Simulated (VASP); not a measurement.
# Hf7SnO15 (a cell with a defect) in VASP: single point with PBE

Aim: the single point of Hf7SnO15 (a cell with a defect) with PBE.

Everything below comes from runs of VASP 6.6.1. Logs are shortened: lines on timing, memory, paths and dates and some standing lists are left out, and cuts for length are marked.

## Step 1: The cell of the first run

The cell holds a defect, 23 atoms: a = 7.328 Å, b = 7.328 Å, c = 7.328 Å, α = 121.07°, β = 121.07°, γ = 88.16°.

## Step 2: Single point, PBE

Contents of INCAR:

```
ALGO = Normal
EDIFF = 1E-6
ENCUT = 520
GGA = PE
GGA_COMPAT = F
ISIF = 2
ISMEAR = -1
LASPH = T
LCHARG = T
LELF = T
LREAL = F
LVHAR = T
LWAVE = F
NBANDS = 104
NELM = 120
PREC = Accurate
SIGMA = 0.01
```

Contents of KPOINTS:

```
k-points
0
Gamma
  1 1 1
```

Contents of POSCAR:

```
Hf7SnO15
1.0
   -3.6047748000      3.6047748000      5.2647067900
    3.6047748000     -3.6047748000      5.2647067900
    3.6047748000      3.6047748000     -5.2647067900
Hf Sn O
7 1 15
Direct
    0.0272417962     -0.0080981369      0.5252204659
    0.0385499206      0.4951178316     -0.0156785106
    0.5302586183      0.0033879799     -0.0157934970
   -0.0214231131     -0.0565755170     -0.0532084556
    0.0509889644      0.5291421351      0.5308932197
    0.5644162537      0.0155954231      0.5307403669
    0.5090746060      0.4739672811     -0.0114442655
    0.4900874707      0.4546705564      0.4977697913
    0.1296483108      0.3439094070      0.6944486518
   -0.0518533386      0.9128658721      0.1845154100
    0.6289844003      0.8382163335      0.7038015246
    0.3792699884      0.0943148784      0.6944666835
    0.4009479449      0.3656462944      0.1334231753
    0.7978096340      0.2666674389      0.1684585123
    0.8734722664      0.5936819728      0.7037438233
    0.1224469940      0.6107283979      0.3407928562
    0.1781123332      0.8967977279      0.8074049452
    0.6935326264      0.3982501027      0.8256868085
    0.6455054925      1.0875984354      0.3407082462
    0.3018880038     -0.2376264203      0.1683095432
    0.4334816710      0.6584567513      0.8257610156
    0.9320348111      0.1429934263      0.8074125740
    0.7639266910      0.7291833278      0.3582282033
```

Potentials or basis: VASP PAW PBE potentials, release 64 (Hf_pv, Sn_d, O).

Command:

```bash
$ cat potpaw_PBE.64/Hf_pv/POTCAR potpaw_PBE.64/Sn_d/POTCAR potpaw_PBE.64/O/POTCAR > POTCAR
$ mpirun -np 1 vasp_gam > vasp.out
```

OUTCAR:

```text
EDIFF = 1E-6
   ENCUT = 520
   GGA = PE
   ISIF = 2
   ISMEAR = -1
   LASPH = T
   LREAL = F
   NELM = 120
   PREC = Accurate

 ion  position               nearest neighbor table
   1  0.027  0.992  0.525-  10 1.99  23 2.07   9 2.15  12 2.15  17 2.25  22 2.25  16 2.66  19 2.66
                             6 3.41   5 3.41   3 3.44   2 3.44   4 3.48   7 3.54   2 3.79   7 3.79
   2  0.039  0.495  0.984-  16 2.00  20 2.05  18 2.12  22 2.14  15 2.26   9 2.27  13 2.66  10 2.86
                             7 3.43   4 3.43   1 3.44   6 3.50   5 3.50   8 3.63   8 3.67   1 3.79
   3  0.530  0.003  0.984-  19 2.00  14 2.05  21 2.12  17 2.14  11 2.26  12 2.27  13 2.66  10 2.86
                             4 3.43   7 3.43   1 3.44   5 3.50   6 3.50   8 3.63   8 3.66   1 3.80
   4  0.979  0.943  0.947-  10 1.99  11 2.08  15 2.08  17 2.11  22 2.11  14 2.84  20 2.84   6 3.29
                             5 3.29   3 3.43   2 3.43   1 3.48   8 3.60   8 3.75
   5  0.051  0.529  0.531-  14 2.02  16 2.05   9 2.13  15 2.14  17 2.19  21 2.29  23 2.67   4 3.29
                             8 3.36   1 3.41   3 3.50   2 3.50   7 3.52   7 3.73   3 3.83   2 3.84
   6  0.564  0.016  0.531-  20 2.02  19 2.05  12 2.13  11 2.14  22 2.19  18 2.29  23 2.67   4 3.29
                             8 3.36   1 3.41   2 3.50   3 3.50   7 3.52   7 3.72   2 3.83   3 3.84
   7  0.509  0.474  0.989-  23 2.02  13 2.04  21 2.12  18 2.12   9 2.27  12 2.27  20 2.74  14 2.74
                             3 3.43   2 3.43   8 3.45   5 3.52   6 3.52   1 3.54   6 3.72   5 3.73
   8  0.490  0.455  0.498-  13 2.10  15 2.33  11 2.33  18 2.34  21 2.34  19 2.80  16 2.80   6 3.36
                             5 3.36   7 3.45   4 3.60   2 3.63   3 3.63   3 3.66   2 3.67   4 3.75
   9  0.130  0.344  0.694-   5 2.13   1 2.15   7 2.27   2 2.27
  10  0.948  0.913  0.185-   1 1.99   4 1.99   2 2.86   3 2.86
  11  0.629  0.838  0.704-   4 2.08   6 2.14   3 2.26   8 2.33
  12  0.379  0.094  0.694-   6 2.13   1 2.15   7 2.27   3 2.27
  13  0.401  0.366  0.133-   7 2.04   8 2.10   3 2.66   2 2.66
  14  0.798  0.267  0.168-   5 2.02   3 2.05   7 2.74   4 2.84
  15  0.873  0.594  0.704-   4 2.08   5 2.14   2 2.26   8 2.33
  16  0.122  0.611  0.341-   2 2.00   5 2.05   1 2.66   8 2.80
  17  0.178  0.897  0.807-   4 2.11   3 2.14   5 2.19   1 2.25
  18  0.694  0.398  0.826-   2 2.12   7 2.12   6 2.29   8 2.34
  19  0.646  0.088  0.341-   3 2.00   6 2.05   1 2.66   8 2.80
  20  0.302  0.762  0.168-   6 2.02   2 2.05   7 2.74   4 2.84
  21  0.433  0.658  0.826-   3 2.12   7 2.12   5 2.29   8 2.34
  22  0.932  0.143  0.807-   4 2.11   2 2.14   6 2.19   1 2.25
  23  0.764  0.729  0.358-   7 2.02   1 2.07   6 2.67   5 2.67

  LATTYP: Found a body centered tetragonal cell.
 ALAT       =     7.2095496000
 C/A-ratio  =     1.4604814675

  Lattice vectors:

 A1 = (  -3.6047748000,   3.6047748000,   5.2647067900)
 A2 = (   3.6047748000,  -3.6047748000,   5.2647067900)
 A3 = (   3.6047748000,   3.6047748000,  -5.2647067900)

Analysis of symmetry for initial positions (statically):
[... 157 lines left out ...]
   EFERMI =   0.00;   METHOD = LEGACY
   ISMEAR =    -1;   SIGMA  =   0.01  broadening in eV -4-tet -1-fermi 0-gaus
   EFERMI_NEDOS =   21; number of points for ismear=-14 and -15
   IALGO  =     38    algorithm
   IMIX   =      4    mixing-type and parameters
     AMIX     =   0.40;   BMIX     =  1.00
     AMIX_MAG =   1.60;   BMIX_MAG =  1.00
  volume/ion in A,a.u.               =      11.90        80.29
  Fermi-wavevector in a.u.,A,eV,Ry     =   1.407757  2.660275 26.963759  1.981780
  Thomas-Fermi vector in A             =   2.529984
   LORBIT       =      0    0 simple, 1 ext, 2 COOP (PROOUT), +10 PAW based schemes
   GGA     = PE    functional components
   LHFCALC =     F    Hartree Fock is set to
   AEXX    =    0.0000 exact exchange contribution
   IVDW    =     0    specifies the selected vdW correction
   LEPSILON=     F    determine dielectric tensor
   LRPA    =     F    only Hartree local field effects (RPA)
 non-spin polarized calculation
  energy-cutoff  :      520.00
  volume of cell :      273.65
 maximum number of plane-waves:      3684
 NGX is ok and might be reduce to    54
   NGX = 27   NGY = 27   NGZ = 27

 number of electron     174.0000008 magnetization

 Free energy of the ion-electron system (eV)
  ---------------------------------------------------
  ext. energy  EPLUGINS =         0.00000000
  ---------------------------------------------------
  free energy    TOTEN  =      -220.97588174 eV

  energy without entropy =     -220.97588174  energy(sigma->0) =     -220.97588174

 E-fermi :   4.7347     XC(G=0): -11.4699

 val. band max:        4.4524987505   @ k =   0.0000   0.0000   0.0000
 cond. band min:       7.0007853322   @ k =   0.0000   0.0000   0.0000
 fundamental gap:      2.5482865817
 Fermi energy:         4.7347386674

 k-point     1 :       0.0000    0.0000    0.0000
  band No.  band energies     occupation
      1     -26.4181      2.00000
      2     -26.4073      2.00000
      3     -26.3365      2.00000
      4     -26.0820      2.00000
      5     -26.0769      2.00000
      6     -25.9852      2.00000
[... 91 lines left out ...]
     98       9.2620      0.00000
     99       9.3310      0.00000
 [bands above 99 left out]

------------------------ aborting loop because EDIFF is reached ----------------------------------------

  FORCE on cell =-STRESS in cart. coord.  units (eV):
  Direction    XX          YY          ZZ          XY          YZ          ZX
  --------------------------------------------------------------------------------------
  -------------------------------------------------------------------------------------
  Total       -3.1324815     -3.0201588     -5.5819105     -3.1529941     -2.6991017     -2.6815377
  in kB      -18.3403930    -17.6827537    -32.6815762    -18.4604924    -15.8029941    -15.7001585
  external PRESSURE =     -22.9015743 kB  Pullay stress =       0.0000000 kB

 VOLUME and BASIS-vectors are now :
 -----------------------------------------------------------------------------
  energy-cutoff  :      520.00
  volume of cell :      273.65
      direct lattice vectors                 reciprocal lattice vectors
    -3.604774800  3.604774800  5.264706790     0.000000000  0.138704920  0.094972051
     3.604774800 -3.604774800  5.264706790     0.138704920  0.000000000  0.094972051
     3.604774800  3.604774800 -5.264706790     0.138704920  0.138704920  0.000000000

 POSITION                                       TOTAL-FORCE (eV/Angst)
 -----------------------------------------------------------------------------------
      5.37068     -1.58408      2.60036         0.003267      0.004631     -0.006509
      5.19408      1.90243     -2.37256         0.005739     -0.015427      0.007135
      1.64859      5.44709     -2.37207        -0.010460      0.004842      0.010399
      3.28625      3.53969      5.13419        -0.112358     -0.113443     -0.080316
      3.63739      0.19012      0.25922         0.032998     -0.012110      0.021555
     -0.06518      3.89157      0.25940        -0.013582      0.031084      0.019087
[... 15 lines left out ...]
      0.06622      5.75486      1.40892        -0.021240     -0.026016     -0.015378
      1.16609      1.41657      5.97482        -0.038537     -0.037969      0.072803
 -----------------------------------------------------------------------------------
    total drift:                               -0.000248     -0.000166     -0.000524

  FREE ENERGIE OF THE ION-ELECTRON SYSTEM (eV)
  ---------------------------------------------------
  free  energy   TOTEN  =      -220.9758817404 eV

  energy  without entropy=     -220.9758817404  energy(sigma->0) =     -220.97588174
```

OSZICAR:

```text
N       E                     dE             d eps       ncg     rms          rms(c)
DAV:   1     0.241488783283E+04    0.24149E+04   -0.10431E+05   208   0.199E+03
DAV:   2     0.108538017025E+03   -0.23063E+04   -0.21889E+04   240   0.581E+02
DAV:   3    -0.240775262636E+03   -0.34931E+03   -0.33916E+03   224   0.192E+02
DAV:   4    -0.261163362127E+03   -0.20388E+02   -0.20260E+02   264   0.521E+01
DAV:   5    -0.261679370900E+03   -0.51601E+00   -0.51454E+00   272   0.823E+00    0.136E+02
DAV:   6    -0.221244286135E+03    0.40435E+02   -0.22263E+02   272   0.505E+01    0.111E+02
DAV:   7    -0.221056557182E+03    0.18773E+00   -0.17461E+01   256   0.145E+01    0.664E+01
DAV:   8    -0.221080964191E+03   -0.24407E-01   -0.15570E+00   272   0.516E+00    0.150E+01
DAV:   9    -0.220981191483E+03    0.99773E-01   -0.62650E-01   240   0.281E+00    0.484E+00
DAV:  10    -0.220977371246E+03    0.38202E-02   -0.62504E-02   256   0.965E-01    0.195E+00
DAV:  11    -0.220975798593E+03    0.15727E-02   -0.11416E-02   272   0.473E-01    0.115E+00
DAV:  12    -0.220975918408E+03   -0.11981E-03   -0.48761E-03   288   0.242E-01    0.177E-01
DAV:  13    -0.220975867947E+03    0.50461E-04   -0.67844E-04   288   0.109E-01    0.997E-02
DAV:  14    -0.220975879203E+03   -0.11256E-04   -0.16066E-04   256   0.431E-02    0.297E-02
DAV:  15    -0.220975881196E+03   -0.19927E-05   -0.15393E-05   248   0.136E-02    0.898E-03
DAV:  16    -0.220975881740E+03   -0.54479E-06   -0.17687E-06   160   0.668E-03
   1 F= -.22097588E+03 E0= -.22097588E+03  d E =-.323024E-12
```

Wall time 2.3 min (1 thread of Intel Xeon 8259CL, shared host); peak memory 0.41 GiB.

What came out:

* Free energy: -220.9759 eV
* Pressure: -2.3 GPa
* Largest force: 0.184 eV/Å

Forces in eV/Å, atoms in the order of the input:
```
Hf   0.003  0.005 -0.007
Hf   0.006 -0.015  0.007
Hf  -0.010  0.005  0.010
Hf  -0.112 -0.113 -0.080
Hf   0.033 -0.012  0.022
Hf  -0.014  0.031  0.019
Hf  -0.010 -0.012 -0.029
Sn   0.009  0.008 -0.031
O    0.017  0.007 -0.009
O    0.028  0.029  0.049
O    0.106  0.030  0.118
O    0.008  0.017 -0.009
O   -0.080 -0.076  0.148
O    0.050  0.027 -0.071
O    0.029  0.108  0.116
O   -0.042 -0.044 -0.073
O   -0.027 -0.023 -0.017
O    0.006  0.076 -0.038
O   -0.045 -0.042 -0.074
O    0.028  0.054 -0.070
O    0.075  0.006 -0.039
O   -0.021 -0.026 -0.015
O   -0.039 -0.038  0.073
```

Stress tensor (GPa, compression positive):
```
-1.83 -1.85 -1.57
-1.85 -1.77 -1.58
-1.57 -1.58 -3.27
```

Levels at points of the mesh, in eV from the Fermi level:
| k point | band 83 | band 84 | band 85 | band 86 | band 87 | band 88 | band 89 | band 90 | band 91 | band 92 |
| --- | --- | --- | --- | --- | --- | --- | --- | --- | --- | --- |
| (0.00, 0.00, 0.00) | -1.71 | -1.70 | -1.51 | -1.33 | -0.28 | 2.27 | 3.01 | 3.53 | 3.73 | 3.99 |

Caveat: the k points lie up to 1.06 Å⁻¹ apart, too coarse for converged energies, forces and pressures; spin-orbit coupling is left out, which moves the levels of the heavy elements.
